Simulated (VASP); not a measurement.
## CaS (Oldhamite): Ca into a neighbouring Ca vacancy

Wanted: the minimum-energy path in CaS (Oldhamite) for this move: Ca into a neighbouring Ca vacancy. The start is a cell from a database of measured crystal structures.

Main program and level: VASP 6.6.1; PBE; plane waves and PAW (Ca_pv, S).

Most raw output is cut from this account.

The database entry behind the starting cell differs from later determinations by our own check (0.1 to 0.3 % short, probably kX units), so it need not match the best structure at ambient conditions.

### 1. The host crystal

Symmetry: Fm-3m, No. 225, cubic system. Conventional cell: a = 5.686 Å, b = 5.686 Å, c = 5.686 Å, α = 90.00°, β = 90.00°, γ = 90.00°. Nearest to Ca lie 6 S at 2.84 Å. Nearest to S lie 6 Ca at 2.84 Å. Farther neighbours and most contacts between anions are not listed.

Coordinates:

```xyz
2
Lattice="0.0000 2.8430 2.8430 2.8430 0.0000 2.8430 2.8430 2.8430 0.0000" Properties=species:S:1:pos:R:3 pbc="T T T"
Ca    0.0000    0.0000    0.0000
S     2.8430    2.8430    2.8430
```

### 2. Relax the host

The later steps need the crystal at this functional's own lattice; a raised cutoff keeps the stress reliable while the cell changes.

INCAR reads:

```
SYSTEM = CaS
PREC = Accurate
ENCUT = 350
EDIFF = 1E-06
NELM = 120
ISMEAR = 0
SIGMA = 0.1
LREAL = .FALSE.
ALGO = Normal
GGA = PE
NBANDS = 13
LORBIT = 11
LWAVE = .FALSE.
LCHARG = .FALSE.
KPAR = 3
IBRION = 2
NSW = 40
ISIF = 3
EDIFFG = -0.02
POTIM = 0.4
```

POSCAR reads:

```
CaS
1.0
    0.0000000000      2.8430000000      2.8430000000
    2.8430000000      0.0000000000      2.8430000000
    2.8430000000      2.8430000000      0.0000000000
Ca S
1 1
Direct
    0.0000000000      0.0000000000      0.0000000000
    0.5000000000      0.5000000000      0.5000000000
```

KPOINTS reads:

```
Automatic mesh
0
Gamma
6 6 6
0 0 0
```

Potentials, in the order of the species: Ca_pv and S (PBE family, release 64).

Run with:

```bash
$ mpirun -np 3 vasp_std
```

It took 7.8 s on 3 MPI ranks of AMD EPYC 7R43, shared host; peak memory 0.37 GiB.

The gap is read on the k-mesh alone, so it is an upper bound where the band edges lie off the mesh. The run keeps the 48 symmetry operations of its start, so it cannot find a distortion of lower symmetry.

Step by step:

```tsv
step	energy less that of the first step (eV)	largest force (eV/Å)	pressure (GPa)	volume (Å³)
1	0.0000	0.0000	0.76	45.96
2	-0.0014	0.0000	0.03	46.54
```

```tsv
conventional cell, symmetrised	before	after	change
a (Å)	5.686	5.710	+0.4 %
b (Å)	5.686	5.710	+0.4 %
c (Å)	5.686	5.710	+0.4 %
volume (Å³/atom)	22.98	23.27	+1.3 %
```

Final coordinates:

```
Ca S
1.0
     0.00000    2.85499    2.85499
     2.85499    0.00000    2.85499
     2.85499    2.85499    0.00000
Ca S
1 1
Direct
  0.00000 0.00000 0.00000
  0.50000 0.50000 0.50000
```

Numbers from this step:

* electronic cycles: 20
* electrons: 14
* free energy (TOTEN): -10.38 eV
* Fermi energy: 3.287 eV
* labelled metallic, from the levels on this mesh: no
* gap on the k-mesh: 2.376 eV
* least direct gap on the k-mesh: 3.181 eV

The run ended after 2 ionic steps, 0.001 eV below its first step, once forces and stress met EDIFFG = -0.02.

### 3. Relax the start

System of this step: Ca7S8 (Oldhamite). The cell holds 15 atoms: 7 Ca and 8 S. Its edges and angles: a = 8.075 Å, b = 8.075 Å, c = 8.075 Å, α = 60.0°, β = 60.0°, γ = 60.0°. It derives from CaS (Oldhamite). Nearest the centre at fractional (0.000, 0.000, 0.250): S10 at 2.03 Å, Ca1 at 2.04 Å, S12 at 2.04 Å, Ca2 at 3.49 Å, S15 at 3.49 Å, Ca3 at 3.50 Å, Ca5 at 3.50 Å, Ca4 at 3.50 Å.

A path needs two true minima; the start is relaxed with symmetry off.

INCAR reads:

```
SYSTEM = Ca7S8
PREC = Normal
ENCUT = 280
EDIFF = 1E-05
NELM = 120
ISMEAR = 0
SIGMA = 0.05
LREAL = Auto
ALGO = Fast
GGA = PE
NBANDS = 67
LORBIT = 11
LWAVE = .FALSE.
LCHARG = .FALSE.
NCORE = 3
IBRION = 2
NSW = 60
ISIF = 2
EDIFFG = -0.05
POTIM = 0.4
MAXMIX = 40
ISYM = 0
```

POSCAR reads:

```
Ca7S8
1.0
    0.0000000000      5.7099766538      5.7099766538
    5.7099766538      0.0000000000      5.7099766538
    5.7099766538      5.7099766538      0.0000000000
Ca S
7 8
Direct
    0.0014123894     -0.0002549868      0.5014654443
    0.0046495596      0.4969139304     -0.0014784227
    0.0025965846      0.4986803817      0.4994388637
    0.5004921259      0.0014228136     -0.0003925730
    0.5001601142     -0.0018488052      0.4992692707
    0.4985086089      0.5004670200      0.0016305234
    0.5009332059      0.4990953132      0.4981659419
    0.2545120868      0.2490141073      0.2500205545
    0.2511337650      0.2482540711      0.7422496993
    0.2514941486      0.7492670522      0.2492541662
    0.2436821729      0.7549952122      0.7524228173
    0.7487162728      0.2536062004      0.2535488958
    0.7483071664      0.2522794026      0.7459202175
    0.7464630454      0.7511438567      0.2492379806
    0.7482995063      0.7513562892      0.7483913676
```

KPOINTS reads:

```
Automatic mesh
0
Gamma
2 2 2
0 0 0
```

Run with:

```bash
$ mpirun -np 3 vasp_std
```

Wall time 1.9 min (3 MPI ranks); peak memory 0.37 GiB; 5.8 min of CPU time.

The steps of the relaxation:

```tsv
step	energy less that of the first step (eV)	largest force (eV/Å)
1	0.0000	0.4986
2	-0.0337	0.4238
3	-0.0894	0.1659
4	-0.0925	0.0933
5	-0.0955	0.0593
6	-0.0967	0.0277
```

The atoms that moved most (Å):

```tsv
atom	dx	dy	dz	length
S11	-0.108	0.022	0.006	0.110
S9	0.045	0.032	0.079	0.096
S10	0.012	0.067	0.000	0.068
S14	-0.013	0.019	-0.063	0.067
S13	0.013	-0.057	0.001	0.058
S12	0.039	-0.011	-0.010	0.042
S8	-0.002	-0.027	-0.015	0.031
Ca2	0.015	-0.017	-0.011	0.025
```

The relaxed structure:

```cif
data_structure
_symmetry_space_group_name_H-M 'P 1'
_symmetry_Int_Tables_number 1
_cell_length_a 8.0751
_cell_length_b 8.0751
_cell_length_c 8.0751
_cell_angle_alpha 60.000
_cell_angle_beta 60.000
_cell_angle_gamma 60.000
_cell_volume 372.33
loop_
_atom_site_label
_atom_site_type_symbol
_atom_site_fract_x
_atom_site_fract_y
_atom_site_fract_z
_atom_site_occupancy
Ca1 Ca 0.00018 0.00076 0.49974 1
Ca2 Ca 0.00084 0.49877 0.99933 1
Ca3 Ca 0.00027 0.50042 0.49806 1
Ca4 Ca 0.50030 0.00047 0.99851 1
Ca5 Ca 0.50114 0.99960 0.49841 1
Ca6 Ca 0.50021 0.50030 0.99999 1
Ca7 Ca 0.49837 0.50140 0.50006 1
S8 S 0.25098 0.24988 0.24878 1
S9 S 0.25696 0.25622 0.74209 1
S10 S 0.25627 0.74446 0.25625 1
S11 S 0.25555 0.74410 0.74446 1
S12 S 0.74344 0.25707 0.25689 1
S13 S 0.74229 0.25847 0.74203 1
S14 S 0.74363 0.74287 0.25533 1
S15 S 0.75091 0.74961 0.74921 1
```

Numbers from this step:

- electronic cycles: 55
- electrons: 104
- free energy (TOTEN): -73.8184 eV
- energy at zero smearing: -73.8050 eV
- Fermi energy: 1.999 eV
- labelled metallic, from the levels on this mesh: yes

The run ended after 6 ionic steps, 0.097 eV below its first step, once the forces on the free atoms met EDIFFG = -0.05.

### 4. Relax the end

The end state is relaxed in the same way, so that both ends share their errors.

INCAR is that of step 3.

POSCAR reads:

```
Ca7S8
1.0
    0.0000000000      5.7099766538      5.7099766538
    5.7099766538      0.0000000000      5.7099766538
    5.7099766538      5.7099766538      0.0000000000
Ca S
7 8
Direct
   -0.0009915775     -0.0007817805      0.0011162233
    0.0010827841      0.5000410324      0.0020386541
    0.0018361590      0.4964074765      0.5007265565
    0.4981847897      0.0050182609     -0.0019388766
    0.4972984392      0.0016020835      0.4983276414
    0.4986628683      0.4978968790      0.0022926219
    0.5014714736      0.4968936700      0.4992275995
    0.2480301610      0.2461947283      0.2546301634
    0.2511781695      0.2477797007      0.7531113296
    0.2531812826      0.7477064497      0.2494535577
    0.2452312991      0.7495784230      0.7535595341
    0.7507697167      0.2519459645      0.2476687072
    0.7447116331      0.2511021394      0.7495760871
    0.7485214171      0.7492360401      0.2538595559
    0.7516025051      0.7500381472      0.7499581792
```

KPOINTS is that of step 3.

Run with:

```bash
$ mpirun -np 3 vasp_std
```

Elapsed: 2.2 min, on 3 MPI ranks; peak memory 0.38 GiB; 6.6 min of CPU time.

The steps of the relaxation:

```tsv
step	energy less that of the first step (eV)	largest force (eV/Å)
1	0.0000	0.4265
2	-0.0377	0.3533
3	-0.1014	0.1576
4	-0.1081	0.0776
5	-0.1082	0.0702
6	-0.1101	0.0533
7	-0.1110	0.0238
```

The atoms that moved most (Å):

```tsv
atom	dx	dy	dz	length
S8	-0.003	-0.012	0.096	0.097
S15	0.003	-0.005	-0.086	0.086
S11	-0.016	0.081	0.020	0.085
S13	0.074	0.032	0.015	0.082
S12	0.003	-0.070	-0.023	0.074
S10	-0.064	-0.014	-0.012	0.067
Ca4	-0.016	0.022	-0.024	0.036
Ca5	0.005	0.028	-0.001	0.029
```

Final coordinates:

```
Ca S
1.0
     0.00000    5.70998    5.70998
     5.70998    0.00000    5.70998
     5.70998    5.70998    0.00000
Ca S
7 8
Direct
  0.99955 0.99950 0.00091
  0.99953 0.49939 0.00104
  0.99971 0.49927 0.50123
  0.49942 0.99957 0.00070
  0.49923 0.99949 0.50136
  0.49920 0.49937 0.00047
  0.49924 0.49926 0.50071
  0.25559 0.25541 0.24495
  0.24965 0.24929 0.75122
  0.25657 0.74221 0.24367
  0.25552 0.74286 0.75741
  0.74239 0.25636 0.24377
  0.74235 0.25613 0.75749
  0.74942 0.74940 0.25135
  0.74341 0.74315 0.75733
```

Numbers from this step:

* electronic cycles: 62
* free energy (TOTEN): -73.8190 eV
* energy at zero smearing: -73.8056 eV
* Fermi energy: 1.998 eV

The run ended after 7 ionic steps, 0.111 eV below its first step, once the forces on the free atoms met EDIFFG = -0.05.

### 5. Nudged elastic band

Images on a straight line between the ends relax across the path, while springs keep them spaced along it.

INCAR reads:

```
SYSTEM = Ca7S8
PREC = Normal
ENCUT = 280
EDIFF = 1E-05
NELM = 120
ISMEAR = 0
SIGMA = 0.05
LREAL = Auto
ALGO = Fast
GGA = PE
NBANDS = 67
LWAVE = .FALSE.
LCHARG = .FALSE.
IMAGES = 3
SPRING = -5
IBRION = 1
POTIM = 0.3
NSW = 60
EDIFFG = -0.05
ISYM = 0
ISIF = 0
```

POSCAR reads:

```
Ca7S8
1.0
    0.0000000000      5.7099766538      5.7099766538
    5.7099766538      0.0000000000      5.7099766538
    5.7099766538      5.7099766538      0.0000000000
Ca S
7 8
Direct
    0.0001784208      0.0007646868      0.4997429443
    0.0008449106      0.4987685786      0.9993323514
    0.0002717186      0.5004218373      0.4980594821
    0.5003041230      0.0004673901      0.9985097990
    0.5011403557      0.9995987249      0.4984102114
    0.5002056605      0.5003027152      0.9999898232
    0.4983748100      0.5013955825      0.5000565314
    0.2509818482      0.2498824065      0.2487829453
    0.2569562683      0.2562160659      0.7420906020
    0.2562724637      0.7444585316      0.2562516219
    0.2555488589      0.7440970613      0.7444569125
    0.7434443738      0.2570686876      0.2568917399
    0.7422900485      0.2584719715      0.7420300875
    0.7436339990      0.7428651046      0.2553254640
    0.7509128931      0.7496125142      0.7492142312
```

KPOINTS is that of step 4.

00/POSCAR reads:

```
Ca7S8
1.0
    0.0000000000      5.7099766538      5.7099766538
    5.7099766538      0.0000000000      5.7099766538
    5.7099766538      5.7099766538      0.0000000000
Ca S
7 8
Direct
    0.0001784208      0.0007646868      0.4997429443
    0.0008449106      0.4987685786      0.9993323514
    0.0002717186      0.5004218373      0.4980594821
    0.5003041230      0.0004673901      0.9985097990
    0.5011403557      0.9995987249      0.4984102114
    0.5002056605      0.5003027152      0.9999898232
    0.4983748100      0.5013955825      0.5000565314
    0.2509818482      0.2498824065      0.2487829453
    0.2569562683      0.2562160659      0.7420906020
    0.2562724637      0.7444585316      0.2562516219
    0.2555488589      0.7440970613      0.7444569125
    0.7434443738      0.2570686876      0.2568917399
    0.7422900485      0.2584719715      0.7420300875
    0.7436339990      0.7428651046      0.2553254640
    0.7509128931      0.7496125142      0.7492142312
```

01/POSCAR reads:

```
Ca7S8
1.0
    0.0000000000      5.7099766538      5.7099766538
    5.7099766538      0.0000000000      5.7099766538
    5.7099766538      5.7099766538      0.0000000000
Ca S
7 8
Direct
    0.0000202188      0.0004481528      0.3750344484
    0.0005160620      0.4989234859      0.9997590406
    0.0001313768      0.5001343956      0.4988523180
    0.5000835200      0.0002418648      0.9990561014
    0.5006616534      0.9995723136      0.4991470960
    0.4999547696      0.5000687864      1.0001109705
    0.4985904579      0.5008616613      0.5002186728
    0.2521328902      0.2512638314      0.2478256937
    0.2551295207      0.2544837440      0.7443735385
    0.2563468182      0.7438962903      0.2531070888
    0.2555411191      0.7437880075      0.7476954550
    0.7431818506      0.2568916895      0.2536124790
    0.7423053914      0.2578874766      0.7458942366
    0.7450806864      0.7444997376      0.2543309386
    0.7490370094      0.7479972602      0.7512423661
```

02/POSCAR reads:

```
Ca7S8
1.0
    0.0000000000      5.7099766538      5.7099766538
    5.7099766538      0.0000000000      5.7099766538
    5.7099766538      5.7099766538      0.0000000000
Ca S
7 8
Direct
   -0.0001379832      0.0001316189      0.2503259526
    0.0001872135      0.4990783932      1.0001857298
   -0.0000089649      0.4998469538      0.4996451538
    0.4998629170      0.0000163394      0.9996024038
    0.5001829511      0.9995459024      0.4998839807
    0.4997038788      0.4998348576      1.0002321178
    0.4988061058      0.5003277401      0.5003808141
    0.2532839322      0.2526452562      0.2468684420
    0.2533027732      0.2527514222      0.7466564750
    0.2564211727      0.7433340490      0.2499625556
    0.2555333794      0.7434789537      0.7509339974
    0.7429193274      0.2567146915      0.2503332181
    0.7423207343      0.2573029816      0.7497583857
    0.7465273739      0.7461343706      0.2533364132
    0.7471611258      0.7463820062      0.7532705010
```

03/POSCAR reads:

```
Ca7S8
1.0
    0.0000000000      5.7099766538      5.7099766538
    5.7099766538      0.0000000000      5.7099766538
    5.7099766538      5.7099766538      0.0000000000
Ca S
7 8
Direct
   -0.0002961853     -0.0001849151      0.1256174567
   -0.0001416351      0.4992333004      1.0006124189
   -0.0001493067      0.4995595121      0.5004379897
    0.4996423139     -0.0002091859      1.0001487062
    0.4997042488      0.9995194912      0.5006208654
    0.4994529879      0.4996009289      1.0003532652
    0.4990217537      0.4997938189      0.5005429555
    0.2544349741      0.2540266811      0.2459111904
    0.2514760256      0.2510191004      0.7489394114
    0.2564955272      0.7427718077      0.2468180225
    0.2555256396      0.7431698999      0.7541725399
    0.7426568043      0.2565376934      0.2470539572
    0.7423360772      0.2567184867      0.7536225348
    0.7479740614      0.7477690037      0.2523418878
    0.7452852422      0.7447667522      0.7552986358
```

04/POSCAR reads:

```
Ca7S8
1.0
    0.0000000000      5.7099766538      5.7099766538
    5.7099766538      0.0000000000      5.7099766538
    5.7099766538      5.7099766538      0.0000000000
Ca S
7 8
Direct
   -0.0004543873     -0.0005014490      0.0009089608
   -0.0004704836      0.4993882077      1.0010391081
   -0.0002896485      0.4992720704      0.5012308256
    0.4994217109     -0.0004347112      1.0006950086
    0.4992255465      0.9994930799      0.5013577500
    0.4992020970      0.4993670001      1.0004744125
    0.4992374016      0.4992598977      0.5007050969
    0.2555860161      0.2554081060      0.2449539388
    0.2496492780      0.2492867785      0.7512223479
    0.2565698817      0.7422095664      0.2436734894
    0.2555178998      0.7428608461      0.7574110824
    0.7423942811      0.2563606953      0.2437746963
    0.7423514201      0.2561339918      0.7574866839
    0.7494207488      0.7494036367      0.2513473624
    0.7434093585      0.7431514982      0.7573267707
```

Run with:

```bash
$ mpirun -np 3 vasp_std
```

Wall time 67 min (3 MPI ranks); peak memory 0.69 GiB.

The band used up its steps before its forces met the threshold, so no barrier is taken from it.

### 6. Summary of results

```yaml
result: none
```

**Reading.** The session ends without its result: «nudged elastic band» used up its steps.

[Lines on the potential files, build, host, timing and source positions are cut from VASP's logs without a mark.]

[Logs are printed without paths, hosts, clocks, repeated set-up lines and the standing remarks that a program may print on its own settings, such as how far it seeks lower states.]

[Hosts, paths, dates, database ids (printed as entryN), source tags and the programs' standing remarks are cut or masked in the printed files.]

[Runs that stopped without an error message from VASP are left out.]
